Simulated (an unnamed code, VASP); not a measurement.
**Si3N4: VASP beside the unnamed code**

Wanted: the spread between two codes on one cell, functional and k mesh. The cell is taken from a series of runs on this material, whose earlier steps may have relaxed, scaled, displaced or heated it; both programs get it as it stands.

Program: the unnamed code. Level of theory: plane waves, with VASP 6.6.1 beside it; PBE. Results are calculated unless marked as measured.

## Step 1: The structure

It takes space group P6_3/m (No. 176, hexagonal). The conventional cell has a = 7.604 Å, b = 7.604 Å, c = 2.964 Å, α = 90.00°, β = 90.00°, γ = 120.00°. Si has 4 N at 1.74 to 1.75 Å nearest. Nearest to N lie 3 Si at 1.74 to 1.75 Å. Nearest to N lie 3 Si at 1.74 Å. Farther neighbours and most contacts between anions are not listed.

As a file:

```xyz
14
Lattice="7.6044 0.0000 0.0000 -3.8022 6.5856 0.0000 0.0000 0.0000 2.9644" Properties=species:S:1:pos:R:3 pbc="T T T"
Si    5.1847    1.1467    0.7411
Si    1.5992    5.0634    2.2233
Si    4.0190    3.9167    0.7411
Si   -1.3825    5.4389    2.2233
Si    2.2030    1.5222    0.7411
Si   -0.2168    2.6689    2.2233
N    -1.0120    2.1725    0.7411
N     5.2170    0.2098    2.2233
N     2.4268    4.6229    0.7411
N     4.8142    4.4132    2.2233
N    -1.4148    6.3758    0.7411
N     1.3754    1.9627    2.2233
N     3.8022    2.1952    0.7411
N     0.0000    4.3904    2.2233
```

## Step 2: VASP: G0W0 gap, PBE

Quasiparticle shifts depend on high empty states and on the cores, so they are the hardest test of two PAW sets.

Lines of VASP's logs that name or quote its potential files are left out.

The run reads the wave functions of an earlier VASP run, which isn't shown here.

Contents of INCAR:

```
SYSTEM = Si3N4
PREC = Accurate
ENCUT = 450
ISMEAR = 0
SIGMA = 0.01
LREAL = .FALSE.
GGA = PE
NBANDS = 584
ALGO = EVGW0
NELMGW = 1
ENCUTGW = 140
NOMEGA = 64
PRECFOCK = Fast
NBANDSGW = 40
LWAVE = .FALSE.
LCHARG = .FALSE.
```

Contents of POSCAR:

```
Si3N4
1.0
    7.6044000000      0.0000000000      0.0000000000
   -3.8022000000      6.5856035805      0.0000000000
    0.0000000000      0.0000000000      2.9644260000
Si N
6 8
Direct
    0.7688626153      0.1741273864      0.2500000000
    0.5947352290      0.7688626153      0.7500000000
    0.8258726136      0.5947352290      0.2500000000
    0.2311373847      0.8258726136      0.7500000000
    0.4052647710      0.2311373847      0.2500000000
    0.1741273864      0.4052647710      0.7500000000
    0.0318549608      0.3298788870      0.2500000000
    0.7019760737      0.0318549608      0.7500000000
    0.6701211130      0.7019760737      0.2500000000
    0.9681450392      0.6701211130      0.7500000000
    0.2980239263      0.9681450392      0.2500000000
    0.3298788870      0.2980239263      0.7500000000
    0.6666666667      0.3333333333      0.2500000000
    0.3333333333      0.6666666667      0.7500000000
```

Contents of KPOINTS:

```
Automatic mesh
0
Gamma
3 3 4
0 0 0
```

The projector-augmented-wave data sets are Si_GW and N_GW (PBE family, release 64).

Command:

```
$ mpirun -np 8 vasp_std
```

Numbers of over 12 decimals in the logs are rounded to 6 here.

Output:

```text
[banner, memory and clock lines left out]
running    8 mpi-ranks, on    1 nodes
 distrk:  each k-point on    8 cores,    1 groups
 distr:  one band on    1 cores,    8 groups

 POSCAR found type information on POSCAR SiN
 POSCAR found :  2 types and      14 ions
|                                                                             |
|           W    W    AA    RRRRR   N    N  II  N    N   GGGG   !!!           |
|           W    W   A  A   R    R  NN   N  II  NN   N  G    G  !!!           |
|           W    W  A    A  R    R  N N  N  II  N N  N  G       !!!           |
|           W WW W  AAAAAA  RRRRR   N  N N  II  N  N N  G  GGG   !            |
|           WW  WW  A    A  R   R   N   NN  II  N   NN  G    G                |
|           W    W  A    A  R    R  N    N  II  N    N   GGGG   !!!           |
|                                                                             |
|     For optimal performance we recommend to set                             |
|       NCORE = 2 up to number-of-cores-per-socket                            |
|     NCORE specifies how many cores store one orbital (NPAR=cpu/NCORE).      |
|     This setting can greatly improve the performance of VASP for DFT.       |
|     The default, NCORE=1 might be grossly inefficient on modern             |
|     multi-core architectures or massively parallel machines. Do your        |
|     Unfortunately you need to use the default for GW and RPA                |
|     calculations (for HF NCORE is supported but not extensively tested      |
|     yet).                                                                   |
|                                                                             |

|                                                                             |
|           W    W    AA    RRRRR   N    N  II  N    N   GGGG   !!!           |
|           W    W   A  A   R    R  NN   N  II  NN   N  G    G  !!!           |
|           W    W  A    A  R    R  N N  N  II  N N  N  G       !!!           |
|           W WW W  AAAAAA  RRRRR   N  N N  II  N  N N  G  GGG   !            |
|           WW  WW  A    A  R   R   N   NN  II  N   NN  G    G                |
|           W    W  A    A  R    R  N    N  II  N    N   GGGG   !!!           |
|                                                                             |
|     The default for ENCUTGWSOFT is different in this version of VASP.       |
|     please manually set ENCUTGWSOFT =140 in the INCAR file.                 |
|                                                                             |

 LDA part: xc-table for (Slater+PW92), standard interpolation
 found WAVECAR, reading the header
 POSCAR, INCAR and KPOINTS ok, starting setup
 FFT: planning ... GRIDC
 FFT: planning ... GRID_SOFT
 FFT: planning ... GRID
 reading WAVECAR
 the WAVECAR file was read successfully
 initial charge from wavefunction

 The Fermi energy was updated, please check that it is located mid-gap
 values below the HOMO (VB) or above the LUMO (CB) will cause erroneous energies
 E-fermi :   8.2211

 calculate exact exchange contribution
 the WAVEDER file was read successfully
energies w=
    0.000    0.000    0.615    0.000    1.228    0.000    1.838    0.000
    2.445    0.000    3.046    0.000    3.641    0.000    4.229    0.000
    4.810    0.000    5.383    0.000    5.948    0.000    6.506    0.000
    7.056    0.000    7.598    0.000    8.133    0.000    8.663    0.000
    9.186    0.000    9.705    0.000   10.220    0.000   10.733    0.000
   11.243    0.000   11.753    0.000   12.262    0.000   12.774    0.000
   13.288    0.000   13.806    0.000   14.329    0.000   14.860    0.000
   15.399    0.000   15.949    0.000   16.511    0.000   17.088    0.000
   17.681    0.000   18.293    0.000   18.927    0.000   19.587    0.000
   20.275    0.000   20.996    0.000   21.754    0.000   22.555    0.000
   23.405    0.000   24.310    0.000   25.280    0.000   26.323    0.000
   27.453    0.000   28.682    0.000   30.028    0.000   31.511    0.000
   33.158    0.000   34.999    0.000   37.077    0.000   39.441    0.000
   42.161    0.000   45.326    0.000   49.058    0.000   53.525    0.000
   58.972    0.000   65.758    0.000   74.441    0.000   85.936    0.000
  101.852    0.000  125.307    0.000  163.240    0.000  234.842    0.000
 responsefunction array rank=     600
 LDA part: xc-table for (Slater+PW92), standard interpolation

 allocating   8 responsefunctions rank=   600
 shmem allocating  64 responsefunctions rank=   600
 response function shared by NCSHMEM nodes    1
 Doing            8  frequencies on each core in blocks of           64
NQ=   1    0.0000    0.0000    0.0000,
|.........|.........|.........|.........|.........|.........|.........|.........
 performed       1692000 updates of chi_q(r,r)
 total number of BLAS operations       3933.16 Gflops
NQ=   2    0.3333    0.0000    0.0000,
|.........|.........|.........|.........|.........|.........|.........|.........
 performed       4365000 updates of chi_q(r,r)
 total number of BLAS operations      10520.97 Gflops
NQ=   3    0.3333    0.3333    0.0000,
|.........|.........|.........|.........|.........|.........|.........|.........
 performed       6384000 updates of chi_q(r,r)
 total number of BLAS operations      15443.35 Gflops
NQ=   4    0.0000    0.0000    0.2500,
|.........|.........|.........|.........|.........|.........|.........|.........
 performed       8403000 updates of chi_q(r,r)
 total number of BLAS operations      20691.99 Gflops
NQ=   5    0.3333    0.0000    0.2500,
|.........|.........|.........|.........|.........|.........|.........|.........
 performed      11356000 updates of chi_q(r,r)
 total number of BLAS operations      27944.36 Gflops
NQ=   6    0.3333    0.3333    0.2500,
|.........|.........|.........|.........|.........|.........|.........|.........
 performed      13562000 updates of chi_q(r,r)
 total number of BLAS operations      33439.83 Gflops
NQ=   7    0.0000    0.0000    0.5000,
|.........|.........|.........|.........|.........|.........|.........|.........
 performed      15254000 updates of chi_q(r,r)
 total number of BLAS operations      38216.63 Gflops
NQ=   8    0.3333    0.0000    0.5000,
|.........|.........|.........|.........|.........|.........|.........|.........
 performed      17927000 updates of chi_q(r,r)
 total number of BLAS operations      45068.17 Gflops
NQ=   9    0.3333    0.3333    0.5000,
|.........|.........|.........|.........|.........|.........|.........|.........
 performed      19946000 updates of chi_q(r,r)
 total number of BLAS operations      50098.14 Gflops
 resolving degeneracies of screened two electron integrals

 calculate QP shifts <psi_nk| G(iteration)W_0 |psi_nk>: iteration 1
 entering main loop
```

From OUTCAR (step 2):

```text
ion  position               nearest neighbor table
   1  0.769  0.174  0.250-  13 1.74   7 1.74   8 1.75   8 1.75   3 3.01   5 3.01   6 3.06   6 3.06
                             2 3.06   2 3.06
   2  0.595  0.769  0.750-  14 1.74   8 1.74   9 1.75   9 1.75   6 3.01   4 3.01   3 3.06   3 3.06
                             1 3.06   1 3.06
   3  0.826  0.595  0.250-  13 1.74   9 1.74  10 1.75  10 1.75   1 3.01   5 3.01   2 3.06   2 3.06
                             4 3.06   4 3.06
   4  0.231  0.826  0.750-  14 1.74  10 1.74  11 1.75  11 1.75   6 3.01   2 3.01   3 3.06   3 3.06
                             5 3.06   5 3.06
   5  0.405  0.231  0.250-  13 1.74  11 1.74  12 1.75  12 1.75   3 3.01   1 3.01   6 3.06   6 3.06
                             4 3.06   4 3.06
   6  0.174  0.405  0.750-  14 1.74  12 1.74   7 1.75   7 1.75   4 3.01   2 3.01   5 3.06   5 3.06
                             1 3.06   1 3.06
   7  0.032  0.330  0.250-   1 1.74   6 1.75   6 1.75
   8  0.702  0.032  0.750-   2 1.74   1 1.75   1 1.75
   9  0.670  0.702  0.250-   3 1.74   2 1.75   2 1.75
  10  0.968  0.670  0.750-   4 1.74   3 1.75   3 1.75
  11  0.298  0.968  0.250-   5 1.74   4 1.75   4 1.75
  12  0.330  0.298  0.750-   6 1.74   5 1.75   5 1.75
  13  0.667  0.333  0.250-   1 1.74   3 1.74   5 1.74
  14  0.333  0.667  0.750-   4 1.74   6 1.74   2 1.74

  LATTYP: Found a hexagonal cell.
 ALAT       =     7.6044000000
 C/A-ratio  =     0.3898303614

 Subroutine GETGRP returns: Found 12 space group operations
 (whereof  6 operations were pure point group operations)

The static configuration has the point symmetry S_6 .
 The point group associated with its full space group is C_6h.

 Found      9 irreducible k-points:

   k-points           NKPTS =      9   k-points in BZ     NKDIM =     36   number of bands    NBANDS=    584

   dimension x,y,z NGX =    54 NGY =   54 NGZ =   24
   dimension x,y,z NGXF=   108 NGYF=  108 NGZF=   48

   ENCUT  =  450.0 eV  33.07 Ry    5.75 a.u.  13.15 13.15  5.13*2*pi/ulx,y,z

   NELECT =      64.0000    total number of electrons

  energy-cutoff  :      450.00
  volume of cell :      148.46
      direct lattice vectors                 reciprocal lattice vectors
     7.604400000  0.000000000  0.000000000     0.131502814  0.075923185  0.000000000
    -3.802200000  6.585603580  0.000000000     0.000000000  0.151846370  0.000000000
     0.000000000  0.000000000  2.964426000     0.000000000  0.000000000  0.337333433

 k-points in reciprocal lattice and weights: Automatic mesh
   0.00000000  0.00000000  0.00000000       0.028
   0.33333333  0.00000000  0.00000000       0.167
   0.33333333  0.33333333  0.00000000       0.056
   0.00000000  0.00000000  0.25000000       0.056
   0.33333333  0.00000000  0.25000000       0.333
   0.33333333  0.33333333  0.25000000       0.111
   0.00000000  0.00000000  0.50000000       0.028
   0.33333333  0.00000000  0.50000000       0.167
   0.33333333  0.33333333  0.50000000       0.056

 E-fermi :   8.2211

 QP shifts <psi_nk| G(iteration)W_0 |psi_nk>: iteration 1
 for sc-GW calculations column KS-energies equals QP-energies in previous step
 and V_xc(KS)=  KS-energies - (<T + V_ion + V_H > + <T+V_H+V_ion>^1  + <V_x>^1)
 k-point   1 :       0.0000    0.0000    0.0000
  band No.  KS-energies  QP-energies   sigma(KS)   V_xc(KS)     V^pw_x(r,r')   Z            occupation Imag(sigma)
    ...
     29       5.0394       4.1332     -17.5815     -16.4310     -20.5225       0.7878       2.0000       0.0609
     30       5.7049       4.7321     -17.6730     -16.4279     -20.7468       0.7814       2.0000       0.0646
     31       5.9142       5.0813     -17.7837     -16.7230     -20.7449       0.7852       2.0000       0.0609
     32       5.9703       5.0223     -17.9402     -16.7324     -21.0243       0.7848       2.0000       0.0640
     33      10.2089      10.9924      -9.7859     -10.7340      -5.4780       0.8264       0.0000      -0.0629
     34      10.7614      11.4967     -11.1215     -12.0171      -7.0832       0.8210       0.0000      -0.0596
     35      10.8252      11.7024     -10.6253     -11.6965      -6.3209       0.8189       0.0000      -0.0635
     36      10.8252      11.7024     -10.6253     -11.6965      -6.3209       0.8189       0.0000      -0.0635
    ...

 k-point   2 :       0.3333    0.0000    0.0000
  band No.  KS-energies  QP-energies   sigma(KS)   V_xc(KS)     V^pw_x(r,r')   Z            occupation Imag(sigma)
    ...
     29       4.9722       4.0340     -17.1391     -15.9435     -20.0832       0.7847       2.0000       0.0624
     30       5.6581       4.8005     -17.6604     -16.5680     -20.6298       0.7851       2.0000       0.0615
     31       5.7942       4.8307     -17.7807     -16.5495     -20.8575       0.7825       2.0000       0.0643
     32       5.9402       4.9899     -17.9232     -16.7122     -21.0062       0.7847       2.0000       0.0640
     33      10.4585      11.2734      -9.9810     -10.9709      -5.6495       0.8232       0.0000      -0.0637
     34      10.6676      11.5073     -10.4495     -11.4721      -6.1651       0.8211       0.0000      -0.0628
     35      10.8355      11.7032     -10.4685     -11.5280      -6.1376       0.8189       0.0000      -0.0643
     36      11.1496      11.9488     -10.6524     -11.6277      -6.3963       0.8195       0.0000      -0.0636
    ...

 k-point   3 :       0.3333    0.3333    0.0000
  band No.  KS-energies  QP-energies   sigma(KS)   V_xc(KS)     V^pw_x(r,r')   Z            occupation Imag(sigma)
    ...
     29       5.1883       4.2721     -17.3062     -16.1370     -20.2986       0.7836       2.0000       0.0633
     30       5.1883       4.2721     -17.3062     -16.1370     -20.2986       0.7836       2.0000       0.0633
     31       5.8824       4.9285     -17.8773     -16.6592     -20.9580       0.7831       2.0000       0.0641
     32       5.8824       4.9285     -17.8773     -16.6592     -20.9580       0.7831       2.0000       0.0641
     33      10.6423      11.5134     -10.5962     -11.6594      -6.3604       0.8194       0.0000      -0.0624
     34      10.7613      11.5972     -10.2193     -11.2368      -5.8615       0.8216       0.0000      -0.0646
     35      10.7613      11.5972     -10.2193     -11.2368      -5.8615       0.8216       0.0000      -0.0646
     36      11.5084      12.3876     -10.6146     -11.6905      -6.1759       0.8172       0.0000      -0.0673
    ...

 k-point   4 :       0.0000    0.0000    0.2500
  band No.  KS-energies  QP-energies   sigma(KS)   V_xc(KS)     V^pw_x(r,r')   Z            occupation Imag(sigma)
    ...
     29       4.7519       3.7093     -17.2152     -15.8846     -20.3150       0.7835       2.0000       0.0674
     30       4.9925       4.0627     -17.4986     -16.3136     -20.5094       0.7846       2.0000       0.0631
     31       4.9925       4.0627     -17.4986     -16.3136     -20.5094       0.7846       2.0000       0.0631
     32       6.2334       5.4125     -18.0239     -16.9798     -20.9766       0.7862       2.0000       0.0600
     33      11.9613      12.7851     -10.4494     -11.4553      -5.9969       0.8189       0.0000      -0.0674
     34      11.9613      12.7851     -10.4494     -11.4553      -5.9969       0.8189       0.0000      -0.0674
     35      12.6924      13.3520     -10.5104     -11.3151      -6.3913       0.8197       0.0000      -0.0655
     36      12.9060      13.8534     -11.2758     -12.4446      -6.8077       0.8106       0.0000      -0.0713
    ...

[... 4 further parts left out ...]
```

(Continued in part 2 of 2.)

[Lines on the potential files, build, host, timing and source positions are cut from VASP's logs without a mark.]

[Logs are printed without paths, hosts, clocks, repeated set-up lines and the standing remarks that a program may print on its own settings, such as how far it seeks lower states.]

[Hosts, paths, dates, database ids (printed as entryN), source tags and the programs' standing remarks are cut or masked in the printed files.]

[VASP runs that did not converge can be left out without a line of their own.]
